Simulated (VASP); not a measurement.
# MgPd (Pm-3m) in VASP: notebook

MgPd is run at these levels: r2SCAN; tasks: single point.

Program: VASP 6.6.1. These are calculated values, not measurements. Logs are shortened: lines on timing, memory, paths and dates and some standing lists are left out, and cuts for length are marked.

## Step 1: The cell of the first run

The structure is cubic, space group Pm-3m (No. 221). Conventional cell: a = 3.220 Å, b = 3.220 Å, c = 3.220 Å, α = 90.00°, β = 90.00°, γ = 90.00°. Mg (site symmetry m-3m) has 8 Pd at 2.79 Å and 6 Mg at 3.22 Å within 3.7 Å. Within 3.7 Å of Pd (site symmetry m-3m) lie 8 Mg at 2.79 Å and 6 Pd at 3.22 Å.

## Step 2: Single point, r2SCAN

Contents of POSCAR:

```
MgPd
1.0
    3.2195664000      0.0000000000      0.0000000000
    0.0000000000      3.2195664000      0.0000000000
    0.0000000000      0.0000000000      3.2195664000
Mg Pd
1 1
Direct
    0.0000000000      0.0000000000      0.0000000000
    0.5000000000      0.5000000000      0.5000000000
```

Contents of INCAR.step1:

```
PREC     = Accurate       # precision mode
ENCUT    = 920            # plane-wave cutoff, eV
ISMEAR   = -1             # smearing method
SIGMA    = 0.1            # smearing width, eV
LREAL    = F              # projectors in reciprocal space
LASPH    = T              # aspherical terms in the spheres
NELM     = 120            # most SCF steps
NBANDS   = 21             # bands
GGA      = PE             # functional
ALGO     = Normal         # electronic algorithm
EDIFF    = 1E-5           # SCF threshold, eV
LWAVE    = T              # write WAVECAR
LCHARG   = F              # write CHGCAR
GGA_COMPAT= F
```

Contents of INCAR.step2:

```
PREC     = Accurate       # precision mode
ENCUT    = 920            # plane-wave cutoff, eV
EDIFF    = 1E-6           # SCF threshold, eV
ISMEAR   = -1             # smearing method
SIGMA    = 0.1            # smearing width, eV
LREAL    = F              # projectors in reciprocal space
LASPH    = T              # aspherical terms in the spheres
NELM     = 120            # most SCF steps
ALGO     = Normal         # electronic algorithm
ISIF     = 2              # what is computed and relaxed
LWAVE    = F              # write WAVECAR
LCHARG   = T              # write CHGCAR
METAGGA  = R2SCAN         # meta-GGA
LMIXTAU  = T            
LELF     = T              # ELF
LVHAR    = T            
NBANDS   = 21             # bands
ISTART   = 1            
GGA_COMPAT= F
```

Contents of KPOINTS:

```
regular mesh
0
Gamma
  11 11 11
```

Potentials or basis: VASP PAW PBE potentials, release 64 (Mg_sv, Pd_sv_GW).

The run is started by

```bash
$ cat potpaw_PBE.64/Mg_sv/POTCAR potpaw_PBE.64/Pd_sv_GW/POTCAR > POTCAR
$ cp INCAR.step1 INCAR
$ mpirun -np 1 vasp_std > vasp.out
$ cp INCAR.step2 INCAR
$ mpirun -np 1 vasp_std > vasp.out
```

OUTCAR:

```text
PREC = Accurate
   ENCUT = 920
   EDIFF = 1E-6
   ISMEAR = -1
   LREAL = F
   LASPH = T
   NELM = 120
   ISIF = 2
   METAGGA = R2SCAN
   ISTART = 1

 ion  position               nearest neighbor table
   1  0.000  0.000  0.000-
   2  0.500  0.500  0.500-

  LATTYP: Found a simple cubic cell.
 ALAT       =     3.2195664000

  Lattice vectors:

 A1 = (   3.2195664000,   0.0000000000,   0.0000000000)
 A2 = (   0.0000000000,   3.2195664000,   0.0000000000)
 A3 = (   0.0000000000,   0.0000000000,   3.2195664000)

Analysis of symmetry for initial positions (statically):
=====================================================================
 Subroutine PRICEL returns:
 Original cell was already a primitive cell.

 Routine SETGRP: Setting up the symmetry group for a
 simple cubic supercell.

 Subroutine GETGRP returns: Found 48 space group operations
 (whereof 48 operations were pure point group operations)
 out of a pool of 48 trial point group operations.

The static configuration has the point symmetry O_h .

Analysis of symmetry for dynamics (positions and initial velocities):
=====================================================================
 Subroutine PRICEL returns:
 Original cell was already a primitive cell.

 Routine SETGRP: Setting up the symmetry group for a
 simple cubic supercell.

 Subroutine GETGRP returns: Found 48 space group operations
 (whereof 48 operations were pure point group operations)
 out of a pool of 48 trial point group operations.

The dynamic configuration has the point symmetry O_h .

 Subroutine INISYM returns: Found 48 space group operations
 (whereof 48 operations are pure point group operations),
 and found     1 'primitive' translations

----------------------------------------------------------------------------------------

                                     Primitive cell

  volume of cell :      33.3728

  direct lattice vectors                    reciprocal lattice vectors
     3.219566400  0.000000000  0.000000000     0.310600831  0.000000000  0.000000000
     0.000000000  3.219566400  0.000000000     0.000000000  0.310600831  0.000000000
     0.000000000  0.000000000  3.219566400     0.000000000  0.000000000  0.310600831

  length of vectors
     3.219566400  3.219566400  3.219566400     0.310600831  0.310600831  0.310600831

  position of ions in fractional coordinates (direct lattice)
     0.000000000  0.000000000  0.000000000
     0.500000000  0.500000000  0.500000000

  ion indices of the primitive-cell ions
   primitive index   ion index
                 1           1
                 2           2

----------------------------------------------------------------------------------------

 KPOINTS: regular mesh

Automatic generation of k-mesh.
 Grid dimensions read from file:
 generate k-points for:   11   11   11

 Generating k-lattice:

  Cartesian coordinates                     Fractional coordinates (reciprocal lattice)
     0.028236439  0.000000000  0.000000000     0.090909091  0.000000000  0.000000000
     0.000000000  0.028236439  0.000000000     0.000000000  0.090909091  0.000000000
     0.000000000  0.000000000  0.028236439     0.000000000  0.000000000  0.090909091

  Length of vectors
     0.028236439  0.028236439  0.028236439

  Shift w.r.t. Gamma in fractional coordinates (k-lattice)
     0.000000000  0.000000000  0.000000000

 Subroutine IBZKPT returns following result:
 ===========================================

 Found     56 irreducible k-points:

 Following reciprocal coordinates:
            Coordinates               Weight
  0.000000  0.000000  0.000000      1.000000
  0.090909  0.000000  0.000000      6.000000
  0.181818  0.000000  0.000000      6.000000
  0.272727  0.000000  0.000000      6.000000
  0.363636  0.000000  0.000000      6.000000
  0.454545  0.000000  0.000000      6.000000
[... 16 lines left out ...]
  0.181818  0.090909  0.090909     24.000000
  0.272727  0.090909  0.090909     24.000000
 [... further k-points ...]
   k-points           NKPTS =     56   k-points in BZ     NKDIM =     56   number of bands    NBANDS=     21
   number of dos      NEDOS =    301   number of ions     NIONS =      2
   total plane-waves  NPLWV =  32768
   dimension x,y,z NGX =    32 NGY =   32 NGZ =   32
   dimension x,y,z NGXF=    64 NGYF=   64 NGZF=   64
   ions per type =               1   1
   NGX,Y,Z   is equivalent  to a cutoff of  16.52, 16.52, 16.52 a.u.
   NGXF,Y,Z  is equivalent  to a cutoff of  33.05, 33.05, 33.05 a.u.
 SYSTEM =  unknown system
   PREC   = accura    normal or accurate (medium, high low for compatibility)
   ISTART =      1    job   : 0-new  1-cont  2-samecut
   ICHARG =      0    charge: 1-file 2-atom 10-const
   ISPIN  =      1    spin polarized calculation?
   LNONCOLLINEAR =      F non collinear calculations
   LSORBIT =      F    spin-orbit coupling
   LASPH  =      T    aspherical Exc in radial PAW
   ENCUT  =  920.0 eV  67.62 Ry    8.22 a.u.   7.96  7.96  7.96*2*pi/ulx,y,z
   NELM   =    120;   NELMIN=  2; NELMDL=  0     # of ELM steps
   EDIFF  = 0.1E-05   stopping-criterion for ELM
   LREAL  =      F    real-space projection
   EDIFFG = 0.1E-04   stopping-criterion for IOM
   NSW    =      0    number of steps for IOM
   IBRION =     -1    ionic relax: 0-MD 1-quasi-New 2-CG
   NFREE  =      0    steps in history (QN), initial steepest desc. (CG)
   ISIF   =      2    stress and relaxation
   ISYM   =      2    0-nonsym 1-usesym 2-fastsym
   POTIM  = 0.5000    time-step for ionic-motion
   TEBEG  =    0.0;   TEEND  =   0.0 temperature during run
   PSTRESS=    0.0 pullay stress
   NELECT =      28.0000    total number of electrons
   NUPDOWN=      -1.0000    fix difference up-down
   EMIN   =  10.00;   EMAX   =-10.00  energy-range for DOS
   EFERMI =   0.00;   METHOD = LEGACY
   ISMEAR =    -1;   SIGMA  =   0.10  broadening in eV -4-tet -1-fermi 0-gaus
   EFERMI_NEDOS =   21; number of points for ismear=-14 and -15
   IALGO  =     38    algorithm
   IMIX   =      4    mixing-type and parameters
     AMIX     =   0.40;   BMIX     =  1.00
     AMIX_MAG =   1.60;   BMIX_MAG =  1.00
  volume/ion in A,a.u.               =      16.69       112.61
  Fermi-wavevector in a.u.,A,eV,Ry     =   1.544057  2.917845 32.437832  2.384113
  Thomas-Fermi vector in A             =   2.649632
   LORBIT       =      0    0 simple, 1 ext, 2 COOP (PROOUT), +10 PAW based schemes
   METAGGA = R2SCAN    functional components
   LHFCALC =     F    Hartree Fock is set to
   AEXX    =    0.0000 exact exchange contribution
   IVDW    =     0    specifies the selected vdW correction
   LEPSILON=     F    determine dielectric tensor
   LRPA    =     F    only Hartree local field effects (RPA)
 non-spin polarized calculation
  energy-cutoff  :      920.00
  volume of cell :       33.37
 maximum number of plane-waves:      2140
 NGX is ok and might be reduce to    32
   NGX = 15   NGY = 15   NGZ = 15

 number of electron      28.0000003 magnetization

 Free energy of the ion-electron system (eV)
  ---------------------------------------------------
  ext. energy  EPLUGINS =         0.00000000
  ---------------------------------------------------
  free energy    TOTEN  =       -27.07754027 eV

  energy without entropy =      -27.04841076  energy(sigma->0) =      -27.06297552

 E-fermi :   5.4268     XC(G=0): -12.1490

 val. band max:        5.4187609925   @ k =   0.4545   0.4545   0.0000
 cond. band min:       5.4296992059   @ k =   0.4545   0.2727   0.0000
 fundamental gap:      0.0109382134
 Fermi energy:         5.4267543498

 k-point     1 :       0.0000    0.0000    0.0000
  band No.  band energies     occupation
      1     -81.3285      2.00000
      2     -72.7678      2.00000
      3     -46.2232      2.00000
      4     -46.2232      2.00000
      5     -46.2232      2.00000
      6     -37.8729      2.00000
[... 13 lines left out ...]
     20      20.1672      0.00000
     21      25.2884      0.00000

 k-point     2 :       0.0909    0.0000    0.0000
  band No.  band energies     occupation
      1     -81.3283      2.00000
      2     -72.7677      2.00000
      3     -46.2264      2.00000
      4     -46.2229      2.00000
      5     -46.2229      2.00000
      6     -37.8743      2.00000
[... 13 lines left out ...]
     20      20.6731      0.00000
     21      24.5642      0.00000

 k-point     3 :       0.1818    0.0000    0.0000
  band No.  band energies     occupation
      1     -81.3279      2.00000
      2     -72.7676      2.00000
      3     -46.2352      2.00000
      4     -46.2221      2.00000
      5     -46.2221      2.00000
      6     -37.8781      2.00000
[... 13 lines left out ...]
     20      22.2423      0.00000
     21      23.1128      0.00000

 k-point     4 :       0.2727    0.0000    0.0000
  band No.  band energies     occupation
      1     -81.3272      2.00000
      2     -72.7673      2.00000
      3     -46.2467      2.00000
      4     -46.2211      2.00000
      5     -46.2211      2.00000
      6     -37.8831      2.00000
[... 13 lines left out ...]
     20      21.5571      0.00000
     21      21.5571      0.00000

 k-point     5 :       0.3636    0.0000    0.0000
  band No.  band energies     occupation
      1     -81.3267      2.00000
      2     -72.7671      2.00000
      3     -46.2572      2.00000
      4     -46.2201      2.00000
      5     -46.2201      2.00000
      6     -37.8877      2.00000
[... 13 lines left out ...]
     20      20.1202      0.00000
     21      20.1202      0.00000
[... 382 lines left out ...]
     20      19.9613      0.00000
     21      21.0880      0.00000

 k-point    22 :       0.0909    0.0909    0.0909
  band No.  band energies     occupation
      1     -81.3280      2.00000
      2     -72.7676      2.00000
      3     -46.2259      2.00000
      4     -46.2259      2.00000
      5     -46.2258      2.00000
      6     -37.8745      2.00000
[... 13 lines left out ...]
     20      21.4979      0.00000
     21      23.1814      0.00000

 k-point    23 :       0.1818    0.0909    0.0909
  band No.  band energies     occupation
      1     -81.3275      2.00000
      2     -72.7674      2.00000
      3     -46.2347      2.00000
      4     -46.2251      2.00000
      5     -46.2251      2.00000
      6     -37.8779      2.00000
[... 13 lines left out ...]
     20      21.8591      0.00000
     21      21.9643      0.00000

 k-point    24 :       0.2727    0.0909    0.0909
  band No.  band energies     occupation
      1     -81.3269      2.00000
      2     -72.7672      2.00000
      3     -46.2462      2.00000
      4     -46.2241      2.00000
      5     -46.2240      2.00000
      6     -37.8828      2.00000
[... 13 lines left out ...]
     20      20.3068      0.00000
     21      20.8440      0.00000

 [... further k-points ...]
[... 5 lines left out ...]
  --------------------------------------------------------------------------------------
  -------------------------------------------------------------------------------------
  Total       -1.1344714     -1.1344714     -1.1344714     -0.0000000      0.0000000     -0.0000000
  in kB      -54.4643056    -54.4643056    -54.4643056     -0.0000000      0.0000000     -0.0000000
  external PRESSURE =     -54.4643056 kB  Pullay stress =       0.0000000 kB

 VOLUME and BASIS-vectors are now :
 -----------------------------------------------------------------------------
  energy-cutoff  :      920.00
  volume of cell :       33.37
      direct lattice vectors                 reciprocal lattice vectors
     3.219566400  0.000000000  0.000000000     0.310600831  0.000000000  0.000000000
     0.000000000  3.219566400  0.000000000     0.000000000  0.310600831  0.000000000
     0.000000000  0.000000000  3.219566400     0.000000000  0.000000000  0.310600831

 POSITION                                       TOTAL-FORCE (eV/Angst)
 -----------------------------------------------------------------------------------
      0.00000      0.00000      0.00000         0.000000      0.000000      0.000000
      1.60978      1.60978      1.60978         0.000000      0.000000      0.000000
 -----------------------------------------------------------------------------------
    total drift:                                0.000000      0.000000     -0.000000

  FREE ENERGIE OF THE ION-ELECTRON SYSTEM (eV)
  ---------------------------------------------------
  free  energy   TOTEN  =       -27.0775402742 eV

  energy  without entropy=      -27.0484107633  energy(sigma->0) =      -27.06297552
```

It took 3.6 min on 1 thread of Intel Xeon Platinum 8488C (Sapphire Rapids), shared host; peak memory 0.27 GiB.

Results:

```yaml
Free_energy: -27.0775 eV
Pressure: -5.4 GPa
Band_gap_on_the_k_mesh: zero (bands 14 and 15 overlap by 2.96 eV)
```

Caveat: the cell stands under tension; the PAW data sets were made with another functional, which shifts forces and pressure a little.

## Step 3: Single point, r2SCAN

This run uses another cell than the first one, of 16.06 Å³/atom.

Contents of POSCAR:

```
MgPd
1.0
    3.1785483500      0.0000000000      0.0000000000
    0.0000000000      3.1785483500      0.0000000000
    0.0000000000      0.0000000000      3.1785483500
Mg Pd
1 1
Direct
    0.0000000000      0.0000000000      0.0000000000
    0.5000000000      0.5000000000      0.5000000000
```

Contents of INCAR.step1:

```
ALGO = Normal
EDIFF = 1E-5
ENCUT = 920
GGA = PE
GGA_COMPAT = F
ISMEAR = -1
LASPH = T
LCHARG = F
LREAL = F
LWAVE = T
NBANDS = 21
NELM = 120
PREC = Accurate
SIGMA = 0.1
```

Contents of INCAR.step2:

```
ALGO = Normal
EDIFF = 1E-6
ENCUT = 920
GGA_COMPAT = F
ISIF = 2
ISMEAR = -1
ISTART = 1
LASPH = T
LCHARG = F
LMIXTAU = T
LREAL = F
LWAVE = F
METAGGA = R2SCAN
NBANDS = 21
NELM = 120
PREC = Accurate
SIGMA = 0.1
```

Contents of KPOINTS:

```
k-points
0
Gamma
  11 11 11
```

Potentials or basis: VASP PAW PBE potentials, release 64 (Mg_sv, Pd_sv_GW).

The run is started by

```bash
$ cat potpaw_PBE.64/Mg_sv/POTCAR potpaw_PBE.64/Pd_sv_GW/POTCAR > POTCAR
$ cp INCAR.step1 INCAR
$ mpirun -np 1 vasp_std > vasp.out
$ cp INCAR.step2 INCAR
$ mpirun -np 1 vasp_std > vasp.out
```

It took 2.4 min on 1 thread of AMD EPYC 9R45 (Zen 5), shared host; peak memory 0.24 GiB.

It converged, with:

| Item | Value |
| --- | --- |
| Free energy | -27.1054 eV |
| Pressure | -2.0 GPa |
| Band gap on the k mesh | zero (bands 14 and 15 overlap by 2.95 eV) |

Levels at points of the mesh, in eV from the Fermi level:
| k point | band 10 | band 11 | band 12 | band 13 | band 14 | band 15 | band 16 | band 17 | band 18 | band 19 |
| --- | --- | --- | --- | --- | --- | --- | --- | --- | --- | --- |
| (0.00, 0.00, 0.00) | -4.21 | -4.21 | -2.23 | -2.23 | -2.23 | 7.42 | 7.42 | 7.42 | 10.09 | 10.09 |

Caveat: the PAW data sets were made with another functional, which shifts forces and pressure a little.

The gap in the log of VASP goes by the Fermi energy; the results here count the filled bands.